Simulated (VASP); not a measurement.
# SnPt3 (Pm-3m) in VASP: further runs

The runs below take SnPt3 through single point, with r2SCAN.

Program: VASP 6.6.1. These are calculated values, not measurements. Logs are shortened: lines on timing, memory, paths and dates and some standing lists are left out, and cuts for length are marked.

**1. Starting point**

The structure is cubic, space group Pm-3m (No. 221). Conventional cell: a = 4.000 Å, b = 4.000 Å, c = 4.000 Å, α = 90.00°, β = 90.00°, γ = 90.00°. Around Sn (site symmetry m-3m) lie 12 Pt at 2.83 Å. Around Pt (site symmetry 4/mmm) lie 4 Sn at 2.83 Å and 8 Pt at 2.83 Å.

**2. Single point, r2SCAN**

File POSCAR:

```
SnPt3
1.0
    4.0000000000      0.0000000000      0.0000000000
    0.0000000000      4.0000000000      0.0000000000
    0.0000000000      0.0000000000      4.0000000000
Sn Pt
1 3
Direct
    0.0000000000      0.0000000000      0.0000000000
    0.0000000000      0.5000000000      0.5000000000
    0.5000000000      0.0000000000      0.5000000000
    0.5000000000      0.5000000000      0.0000000000
```

File INCAR.step1:

```
SYSTEM = SnPt3
PREC = Accurate
ENCUT = 520
ISMEAR = -1
SIGMA = 0.1
LREAL = .FALSE.
LASPH = .TRUE.
NELM = 100
NBANDS = 30
GGA = PE
ALGO = Normal
EDIFF = 1E-4
LWAVE = .TRUE.
LCHARG = .FALSE.
```

File INCAR.step2:

```
SYSTEM = SnPt3
PREC = Accurate
ENCUT = 520
EDIFF = 1E-7
ISMEAR = -1
SIGMA = 0.1
LREAL = .FALSE.
LASPH = .TRUE.
NELM = 100
ALGO = Normal
ISIF = 2
LWAVE = .FALSE.
LCHARG = .FALSE.
METAGGA = R2SCAN
LMIXTAU = .TRUE.
NBANDS = 30
ISTART = 1
```

File KPOINTS:

```
regular mesh
0
G
  6 6 6
  0 0 0
```

Potentials or basis: VASP PAW PBE potentials, release 64 (Sn_d, Pt).

Run with:

```bash
cat potpaw_PBE.64/Sn_d/POTCAR potpaw_PBE.64/Pt/POTCAR > POTCAR
cp INCAR.step1 INCAR
mpirun -np 1 vasp_std > vasp.out
cp INCAR.step2 INCAR
mpirun -np 1 vasp_std > vasp.out
```

OUTCAR:

```text
SYSTEM = SnPt3
   PREC = Accurate
   ENCUT = 520
   EDIFF = 1E-7
   ISMEAR = -1
   LREAL = .FALSE.
   LASPH = .TRUE.
   NELM = 100
   ISIF = 2
   METAGGA = R2SCAN
   ISTART = 1

 ion  position               nearest neighbor table
   1  0.000  0.000  0.000-   2 2.83   3 2.83   4 2.83   2 2.83   3 2.83   2 2.83   4 2.83   2 2.83
                             3 2.83   4 2.83   3 2.83   4 2.83
   2  0.000  0.500  0.500-   1 2.83   3 2.83   4 2.83   1 2.83   4 2.83   1 2.83   3 2.83   1 2.83
                             3 2.83   4 2.83   4 2.83   3 2.83
   3  0.500  0.000  0.500-   1 2.83   2 2.83   4 2.83   1 2.83   4 2.83   2 2.83   4 2.83   4 2.83
                             1 2.83   2 2.83   1 2.83   2 2.83
   4  0.500  0.500  0.000-   1 2.83   2 2.83   3 2.83   2 2.83   3 2.83   1 2.83   3 2.83   3 2.83
                             1 2.83   2 2.83   2 2.83   1 2.83

  LATTYP: Found a simple cubic cell.
 ALAT       =     4.0000000000

  Lattice vectors:

 A1 = (   4.0000000000,   0.0000000000,   0.0000000000)
 A2 = (   0.0000000000,   4.0000000000,   0.0000000000)
 A3 = (   0.0000000000,   0.0000000000,   4.0000000000)

Analysis of symmetry for initial positions (statically):
=====================================================================
 Subroutine PRICEL returns:
 Original cell was already a primitive cell.

 Routine SETGRP: Setting up the symmetry group for a
 simple cubic supercell.

 Subroutine GETGRP returns: Found 48 space group operations
 (whereof 48 operations were pure point group operations)
 out of a pool of 48 trial point group operations.

The static configuration has the point symmetry O_h .

Analysis of symmetry for dynamics (positions and initial velocities):
=====================================================================
 Subroutine PRICEL returns:
 Original cell was already a primitive cell.

 Routine SETGRP: Setting up the symmetry group for a
 simple cubic supercell.

 Subroutine GETGRP returns: Found 48 space group operations
 (whereof 48 operations were pure point group operations)
 out of a pool of 48 trial point group operations.

The dynamic configuration has the point symmetry O_h .

 Subroutine INISYM returns: Found 48 space group operations
 (whereof 48 operations are pure point group operations),
 and found     1 'primitive' translations

[... 92 lines left out ...]
   NELM   =    100;   NELMIN=  2; NELMDL=  0     # of ELM steps
   EDIFF  = 0.1E-06   stopping-criterion for ELM
   LREAL  =      F    real-space projection
   EDIFFG = 0.1E-05   stopping-criterion for IOM
   NSW    =      0    number of steps for IOM
   IBRION =     -1    ionic relax: 0-MD 1-quasi-New 2-CG
   NFREE  =      0    steps in history (QN), initial steepest desc. (CG)
   ISIF   =      2    stress and relaxation
   ISYM   =      2    0-nonsym 1-usesym 2-fastsym
   POTIM  = 0.5000    time-step for ionic-motion
   TEBEG  =    0.0;   TEEND  =   0.0 temperature during run
   PSTRESS=    0.0 pullay stress
   NELECT =      44.0000    total number of electrons
   NUPDOWN=      -1.0000    fix difference up-down
   EMIN   =  10.00;   EMAX   =-10.00  energy-range for DOS
   EFERMI =   0.00;   METHOD = LEGACY
   ISMEAR =    -1;   SIGMA  =   0.10  broadening in eV -4-tet -1-fermi 0-gaus
   EFERMI_NEDOS =   21; number of points for ismear=-14 and -15
   IALGO  =     38    algorithm
   IMIX   =      4    mixing-type and parameters
     AMIX     =   0.40;   BMIX     =  1.00
     AMIX_MAG =   1.60;   BMIX_MAG =  1.00
  volume/ion in A,a.u.               =      16.00       107.97
  Fermi-wavevector in a.u.,A,eV,Ry     =   1.444882  2.730431 28.404667  2.087684
  Thomas-Fermi vector in A             =   2.563127
   LORBIT       =      0    0 simple, 1 ext, 2 COOP (PROOUT), +10 PAW based schemes
   METAGGA = R2SCAN    functional components
   LHFCALC =     F    Hartree Fock is set to
   AEXX    =    0.0000 exact exchange contribution
   IVDW    =     0    specifies the selected vdW correction
   LEPSILON=     F    determine dielectric tensor
   LRPA    =     F    only Hartree local field effects (RPA)
 non-spin polarized calculation
  energy-cutoff  :      520.00
  volume of cell :       64.00
 maximum number of plane-waves:      1750
 NGX is ok and might be reduce to    30
   NGX = 15   NGY = 15   NGZ = 15

 number of electron      44.0000026 magnetization

 Free energy of the ion-electron system (eV)
  ---------------------------------------------------
  ext. energy  EPLUGINS =         0.00000000
  ---------------------------------------------------
  free energy    TOTEN  =      -180.80860653 eV

  energy without entropy =     -180.77739530  energy(sigma->0) =     -180.79300092

 E-fermi :  11.9034     XC(G=0): -14.2722

 val. band max:       11.8135863119   @ k =   0.5000   0.5000   0.3333
 cond. band min:      11.9623742712   @ k =   0.0000   0.0000   0.0000
 fundamental gap:      0.1487879592
 Fermi energy:        11.9034285992

 k-point     1 :       0.0000    0.0000    0.0000
  band No.  band energies     occupation
      1     -10.9458      2.00000
      2     -10.9458      2.00000
      3     -10.9344      2.00000
      4     -10.9344      2.00000
      5     -10.9344      2.00000
      6      -0.6365      2.00000
[... 649 lines left out ...]
     29      24.9683      0.00000
     30      24.9683      0.00000

------------------------ aborting loop because EDIFF is reached ----------------------------------------

  FORCE on cell =-STRESS in cart. coord.  units (eV):
  Direction    XX          YY          ZZ          XY          YZ          ZX
  --------------------------------------------------------------------------------------
  -------------------------------------------------------------------------------------
  Total        2.0906510      2.0906510      2.0906510     -0.0000000     -0.0000000      0.0000000
  in kB       52.3374013     52.3374013     52.3374013     -0.0000000     -0.0000000      0.0000000
  external PRESSURE =      52.3374013 kB  Pullay stress =       0.0000000 kB

 VOLUME and BASIS-vectors are now :
 -----------------------------------------------------------------------------
  energy-cutoff  :      520.00
  volume of cell :       64.00
      direct lattice vectors                 reciprocal lattice vectors
     4.000000000  0.000000000  0.000000000     0.250000000  0.000000000  0.000000000
     0.000000000  4.000000000  0.000000000     0.000000000  0.250000000  0.000000000
     0.000000000  0.000000000  4.000000000     0.000000000  0.000000000  0.250000000

 POSITION                                       TOTAL-FORCE (eV/Angst)
 -----------------------------------------------------------------------------------
      0.00000      0.00000      0.00000         0.000000      0.000000      0.000000
      0.00000      2.00000      2.00000         0.000000      0.000000      0.000000
      2.00000      0.00000      2.00000         0.000000      0.000000      0.000000
      2.00000      2.00000      0.00000         0.000000      0.000000      0.000000
 -----------------------------------------------------------------------------------
    total drift:                                0.000000      0.000000     -0.000000

  FREE ENERGIE OF THE ION-ELECTRON SYSTEM (eV)
  ---------------------------------------------------
  free  energy   TOTEN  =      -180.8086065331 eV

  energy  without entropy=     -180.7773953023  energy(sigma->0) =     -180.79300092
```

OSZICAR.step1:

```text
N       E                     dE             d eps       ncg     rms          rms(c)
DAV:   1     0.402479219438E+03    0.40248E+03   -0.20736E+04  1282   0.195E+03
DAV:   2     0.173705882562E+02   -0.38511E+03   -0.36523E+03  1244   0.523E+02
DAV:   3    -0.231878076892E+02   -0.40558E+02   -0.38904E+02  1378   0.128E+02
DAV:   4    -0.244369966962E+02   -0.12492E+01   -0.12463E+01  1384   0.229E+01
DAV:   5    -0.244693291931E+02   -0.32332E-01   -0.32330E-01  1524   0.394E+00    0.187E+01
DAV:   6    -0.236727607684E+02    0.79657E+00   -0.18866E+00  1380   0.918E+00    0.965E+00
DAV:   7    -0.235623960192E+02    0.11036E+00   -0.14141E-01  1602   0.408E+00    0.381E+00
DAV:   8    -0.235508261083E+02    0.11570E-01   -0.23862E-02  1600   0.116E+00    0.332E-01
DAV:   9    -0.235495468921E+02    0.12792E-02   -0.57425E-03  1532   0.847E-01    0.496E-02
DAV:  10    -0.235495562510E+02   -0.93589E-05   -0.13039E-04   966   0.117E-01
   1 F= -.23549556E+02 E0= -.23532442E+02  d E =-.342290E-01
```

Run time: 1.8 min. Hardware: 1 thread of Intel Xeon 6975P-C, shared host; peak memory 0.19 GiB.

What came out:

```yaml
Free_energy: -180.8086 eV
Pressure: 5.2 GPa
Band_gap_on_the_k_mesh: none (metal or under the smearing width)
```

Levels at points of the mesh, in eV from the Fermi level:
| k point | band 19 | band 20 | band 21 | band 22 | band 23 | band 24 | band 25 | band 26 |
| --- | --- | --- | --- | --- | --- | --- | --- | --- |
| (0.00, 0.00, 0.00) | -1.38 | -1.38 | -0.57 | 0.06 | 0.06 | 0.06 | 3.27 | 6.52 |
| (0.50, 0.00, 0.00) | -2.68 | -2.59 | -1.34 | 0.06 | 2.09 | 4.09 | 4.09 | 5.50 |
| (0.50, 0.50, 0.00) | -2.88 | -2.31 | -2.06 | -1.70 | 0.87 | 0.87 | 5.50 | 7.05 |
| (0.50, 0.50, 0.50) | -2.32 | -2.32 | -0.73 | -0.44 | -0.44 | -0.44 | 1.06 | 3.76 |

Caveat: the PAW data sets were made with another functional, which shifts forces and pressure a little. Spin-orbit coupling is left out, which matters for the levels of Pt.

**3. Single point, r2SCAN**

POSCAR is that of step 2.

File INCAR.step1:

```
PREC = Accurate ; ENCUT = 520
ISMEAR = -1 ; SIGMA = 0.1
LREAL = False ; LASPH = True
NELM = 60 ; NBANDS = 30
GGA = PE ; ALGO = Normal
EDIFF = 1E-4 ; LWAVE = True
LCHARG = False
```

File INCAR.step2:

```
PREC = Accurate ; ENCUT = 520
EDIFF = 1E-6 ; ISMEAR = -1
SIGMA = 0.1 ; LREAL = False
LASPH = True ; NELM = 60
ALGO = Normal ; ISIF = 2
LWAVE = False ; LCHARG = False
METAGGA = R2SCAN ; LMIXTAU = True
NBANDS = 30 ; ISTART = 1
```

File KPOINTS:

```
regular mesh
0
Gamma
  6 6 6
```

Potentials or basis: VASP PAW PBE potentials, release 64 (Sn_d, Pt).

Run with:

```bash
cat potpaw_PBE.64/Sn_d/POTCAR potpaw_PBE.64/Pt/POTCAR > POTCAR
cp INCAR.step1 INCAR
mpirun -np 1 vasp_std > vasp.out
cp INCAR.step2 INCAR
mpirun -np 1 vasp_std > vasp.out
```

OUTCAR:

```text
PREC = Accurate
   ENCUT = 520
   EDIFF = 1E-6
   ISMEAR = -1
   LREAL = False
   LASPH = True
   NELM = 60
   ISIF = 2
   METAGGA = R2SCAN
   ISTART = 1

 ion  position               nearest neighbor table
   1  0.000  0.000  0.000-   2 2.83   3 2.83   4 2.83   2 2.83   3 2.83   2 2.83   4 2.83   2 2.83
                             3 2.83   4 2.83   3 2.83   4 2.83
   2  0.000  0.500  0.500-   1 2.83   3 2.83   4 2.83   1 2.83   4 2.83   1 2.83   3 2.83   1 2.83
                             3 2.83   4 2.83   4 2.83   3 2.83
   3  0.500  0.000  0.500-   1 2.83   2 2.83   4 2.83   1 2.83   4 2.83   2 2.83   4 2.83   4 2.83
                             1 2.83   2 2.83   1 2.83   2 2.83
   4  0.500  0.500  0.000-   1 2.83   2 2.83   3 2.83   2 2.83   3 2.83   1 2.83   3 2.83   3 2.83
                             1 2.83   2 2.83   2 2.83   1 2.83

  LATTYP: Found a simple cubic cell.
 ALAT       =     4.0000000000

  Lattice vectors:

 A1 = (   4.0000000000,   0.0000000000,   0.0000000000)
 A2 = (   0.0000000000,   4.0000000000,   0.0000000000)
 A3 = (   0.0000000000,   0.0000000000,   4.0000000000)

Analysis of symmetry for initial positions (statically):
=====================================================================
 Subroutine PRICEL returns:
 Original cell was already a primitive cell.

 Routine SETGRP: Setting up the symmetry group for a
 simple cubic supercell.

 Subroutine GETGRP returns: Found 48 space group operations
 (whereof 48 operations were pure point group operations)
 out of a pool of 48 trial point group operations.

The static configuration has the point symmetry O_h .

Analysis of symmetry for dynamics (positions and initial velocities):
=====================================================================
 Subroutine PRICEL returns:
 Original cell was already a primitive cell.

 Routine SETGRP: Setting up the symmetry group for a
 simple cubic supercell.

 Subroutine GETGRP returns: Found 48 space group operations
 (whereof 48 operations were pure point group operations)
 out of a pool of 48 trial point group operations.

The dynamic configuration has the point symmetry O_h .

 Subroutine INISYM returns: Found 48 space group operations
 (whereof 48 operations are pure point group operations),
 and found     1 'primitive' translations

----------------------------------------------------------------------------------------

                                     Primitive cell

  volume of cell :      64.0000

  direct lattice vectors                    reciprocal lattice vectors
     4.000000000  0.000000000  0.000000000     0.250000000  0.000000000  0.000000000
     0.000000000  4.000000000  0.000000000     0.000000000  0.250000000  0.000000000
     0.000000000  0.000000000  4.000000000     0.000000000  0.000000000  0.250000000

  length of vectors
     4.000000000  4.000000000  4.000000000     0.250000000  0.250000000  0.250000000

  position of ions in fractional coordinates (direct lattice)
     0.000000000  0.000000000  0.000000000
     0.000000000  0.500000000  0.500000000
     0.500000000  0.000000000  0.500000000
     0.500000000  0.500000000  0.000000000

  ion indices of the primitive-cell ions
   primitive index   ion index
[... 28 lines left out ...]

 Found     20 irreducible k-points:

 Following reciprocal coordinates:
            Coordinates               Weight
  0.000000  0.000000  0.000000      1.000000
  0.166667  0.000000  0.000000      6.000000
  0.333333  0.000000  0.000000      6.000000
  0.500000  0.000000  0.000000      3.000000
  0.166667  0.166667  0.000000     12.000000
  0.333333  0.166667  0.000000     24.000000
[... 12 lines left out ...]
  0.500000  0.500000  0.333333      6.000000
  0.500000  0.500000  0.500000      1.000000
   k-points           NKPTS =     20   k-points in BZ     NKDIM =     20   number of bands    NBANDS=     30
   number of dos      NEDOS =    301   number of ions     NIONS =      4
   total plane-waves  NPLWV =  27000
   dimension x,y,z NGX =    30 NGY =   30 NGZ =   30
   dimension x,y,z NGXF=    60 NGYF=   60 NGZF=   60
   ions per type =               1   3
   NGX,Y,Z   is equivalent  to a cutoff of  12.47, 12.47, 12.47 a.u.
   NGXF,Y,Z  is equivalent  to a cutoff of  24.94, 24.94, 24.94 a.u.
 SYSTEM =  unknown system
   PREC   = accura    normal or accurate (medium, high low for compatibility)
   ISTART =      1    job   : 0-new  1-cont  2-samecut
   ICHARG =      0    charge: 1-file 2-atom 10-const
   ISPIN  =      1    spin polarized calculation?
   LNONCOLLINEAR =      F non collinear calculations
   LSORBIT =      F    spin-orbit coupling
   LASPH  =      T    aspherical Exc in radial PAW
   ENCUT  =  520.0 eV  38.22 Ry    6.18 a.u.   7.44  7.44  7.44*2*pi/ulx,y,z
   NELM   =     60;   NELMIN=  2; NELMDL=  0     # of ELM steps
   EDIFF  = 0.1E-05   stopping-criterion for ELM
   LREAL  =      F    real-space projection
   EDIFFG = 0.1E-04   stopping-criterion for IOM
   NSW    =      0    number of steps for IOM
   IBRION =     -1    ionic relax: 0-MD 1-quasi-New 2-CG
   NFREE  =      0    steps in history (QN), initial steepest desc. (CG)
   ISIF   =      2    stress and relaxation
   ISYM   =      2    0-nonsym 1-usesym 2-fastsym
   POTIM  = 0.5000    time-step for ionic-motion
   TEBEG  =    0.0;   TEEND  =   0.0 temperature during run
   PSTRESS=    0.0 pullay stress
   NELECT =      44.0000    total number of electrons
   NUPDOWN=      -1.0000    fix difference up-down
   EMIN   =  10.00;   EMAX   =-10.00  energy-range for DOS
   EFERMI =   0.00;   METHOD = LEGACY
   ISMEAR =    -1;   SIGMA  =   0.10  broadening in eV -4-tet -1-fermi 0-gaus
   EFERMI_NEDOS =   21; number of points for ismear=-14 and -15
   IALGO  =     38    algorithm
   IMIX   =      4    mixing-type and parameters
     AMIX     =   0.40;   BMIX     =  1.00
     AMIX_MAG =   1.60;   BMIX_MAG =  1.00
  volume/ion in A,a.u.               =      16.00       107.97
  Fermi-wavevector in a.u.,A,eV,Ry     =   1.444882  2.730431 28.404667  2.087684
  Thomas-Fermi vector in A             =   2.563127
   LORBIT       =      0    0 simple, 1 ext, 2 COOP (PROOUT), +10 PAW based schemes
   METAGGA = R2SCAN    functional components
   LHFCALC =     F    Hartree Fock is set to
   AEXX    =    0.0000 exact exchange contribution
   IVDW    =     0    specifies the selected vdW correction
   LEPSILON=     F    determine dielectric tensor
   LRPA    =     F    only Hartree local field effects (RPA)
 non-spin polarized calculation
  energy-cutoff  :      520.00
  volume of cell :       64.00
 maximum number of plane-waves:      1750
 NGX is ok and might be reduce to    30
   NGX = 15   NGY = 15   NGZ = 15

 number of electron      44.0000026 magnetization

 Free energy of the ion-electron system (eV)
  ---------------------------------------------------
  ext. energy  EPLUGINS =         0.00000000
  ---------------------------------------------------
  free energy    TOTEN  =      -180.80860376 eV

  energy without entropy =     -180.77739060  energy(sigma->0) =     -180.79299718

 E-fermi :  11.9034     XC(G=0): -14.2721

 val. band max:       11.8135852525   @ k =   0.5000   0.5000   0.3333
 cond. band min:      11.9623983619   @ k =   0.0000   0.0000   0.0000
 fundamental gap:      0.1488131094
 Fermi energy:        11.9034417082

 k-point     1 :       0.0000    0.0000    0.0000
  band No.  band energies     occupation
      1     -10.9459      2.00000
      2     -10.9459      2.00000
      3     -10.9346      2.00000
      4     -10.9346      2.00000
      5     -10.9346      2.00000
      6      -0.6365      2.00000
[... 649 lines left out ...]
     29      24.9680      0.00000
     30      24.9680      0.00000

------------------------ aborting loop because EDIFF is reached ----------------------------------------

  FORCE on cell =-STRESS in cart. coord.  units (eV):
  Direction    XX          YY          ZZ          XY          YZ          ZX
  --------------------------------------------------------------------------------------
  -------------------------------------------------------------------------------------
  Total        2.0921292      2.0921292      2.0921292     -0.0000000     -0.0000000      0.0000000
  in kB       52.3744066     52.3744066     52.3744066     -0.0000000     -0.0000000      0.0000000
  external PRESSURE =      52.3744066 kB  Pullay stress =       0.0000000 kB

 VOLUME and BASIS-vectors are now :
 -----------------------------------------------------------------------------
  energy-cutoff  :      520.00
  volume of cell :       64.00
      direct lattice vectors                 reciprocal lattice vectors
     4.000000000  0.000000000  0.000000000     0.250000000  0.000000000  0.000000000
     0.000000000  4.000000000  0.000000000     0.000000000  0.250000000  0.000000000
     0.000000000  0.000000000  4.000000000     0.000000000  0.000000000  0.250000000

 POSITION                                       TOTAL-FORCE (eV/Angst)
 -----------------------------------------------------------------------------------
      0.00000      0.00000      0.00000         0.000000      0.000000      0.000000
      0.00000      2.00000      2.00000         0.000000      0.000000      0.000000
      2.00000      0.00000      2.00000         0.000000      0.000000      0.000000
      2.00000      2.00000      0.00000         0.000000      0.000000      0.000000
 -----------------------------------------------------------------------------------
    total drift:                                0.000000      0.000000     -0.000000

  FREE ENERGIE OF THE ION-ELECTRON SYSTEM (eV)
  ---------------------------------------------------
  free  energy   TOTEN  =      -180.8086037584 eV

  energy  without entropy=     -180.7773905991  energy(sigma->0) =     -180.79299718
```

It took 98 s on 1 thread of Intel Xeon 6975P-C, shared host; peak memory 0.19 GiB.

Results:

```yaml
Free_energy: -180.8086 eV
Pressure: 5.2 GPa
Band_gap_on_the_k_mesh: none (metal or under the smearing width)
```

Caveat: the PAW data sets were made with another functional, which shifts forces and pressure a little.
